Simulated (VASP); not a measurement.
## SnSe: pressure against volume scale, fitted and tested on a withheld row

System: SnSe, 4 Sn and 4 Se in the cell, space group Pnma. From the study “A VASP study of SnSe (optB86b-vdW): structure first, properties next”.

Method: optB86b-vdW; plane waves and PAW (Sn_d, Se) (VASP 6.6.1). Settings shared by all rows: PAW datasets (Sn_d, Se), PAW release PBE 64, 2×6×5 k-mesh, ENCUT 400 eV, ISMEAR 0, SIGMA 0.05 eV. The other levels ran on the cell relaxed with optB86b-vdW, and without spin-orbit coupling unless named. Semilocal functionals usually underestimate gaps. No search among competing phases was made, and a listed structure need not be the one stable at ambient conditions. All values are for a static lattice at zero temperature.

Computed values, one withheld:

```
volume scale  pressure (GPa)
        0.94               ?
        0.96           2.333
        0.98           1.110
           1           0.011
        1.02          -0.973
        1.04          -1.856
        1.06          -2.649
```

**Question.** What pressure should the row at volume scale = 0.94 hold? Fit a suitable law to the other rows.

**Law.** The bulk modulus is B = −dP/d ln V, and it changes with volume, so the pressure is fitted as a parabola in u = ln(V/1). In symbols, P = c0 + c1 u + c2 u², with pressure in GPa.

**Fit.** Least squares on 6 rows gives c0 = 0.013741, c1 = -52.1747 and c2 = 112.063.

```
volume scale          u  computed      fit  computed − fit
        0.96  -0.040822     2.333   2.3304          0.0026
        0.98  -0.020203     1.110   1.1135         -0.0035
           1          0     0.011   0.0137         -0.0027
        1.02   0.019803    -0.973  -0.9755          0.0025
        1.04   0.039221    -1.856  -1.8602          0.0042
        1.06   0.058269    -2.649  -2.6459         -0.0031
```

At V = 1, where u = 0, the slope gives B = −dP/d ln V = 52.2 GPa. The fit crosses zero pressure at u = 2.6e-4, V = 1.

Shape and fractional positions are held, so this modulus can lie above that of a cell free to relax.

**Prediction.** At volume scale = 0.94, u = -0.061875, so the law predicts 3.6711 GPa. The computed value is 3.700 GPa, 0.0289 above the prediction (0.8 % of it). The row lies beyond the fitted rows, so this is an extrapolation. The miss is 9.1 times the rms residual of the fit, 0.0032.

Measured cost of this study's runs, whether or not they are used above (VASP, SCF, optB86b-vdW, SnSe, 8 atoms, k-mesh 2×6×5, cutoff 400 eV): 7 runs, 63 to 69 s each, on 4 MPI ranks of Intel Xeon 6975P-C (Granite Rapids), shared host.

[Lines on the potential files, build, host, timing and source positions are cut from VASP's logs without a mark.]

[Logs are printed without paths, hosts, clocks, repeated set-up lines and the standing remarks that a program may print on its own settings, such as how far it seeks lower states.]

[Hosts, paths, dates, database ids (printed as entryN), source tags and the programs' standing remarks are cut or masked in the printed files.]

[A measured line is paired with the nearest computed mode of its activity, which favours agreement.]

[In band tables of VASP the shares of atoms and orbitals are scaled to a sum of 1 inside the atoms' spheres.]
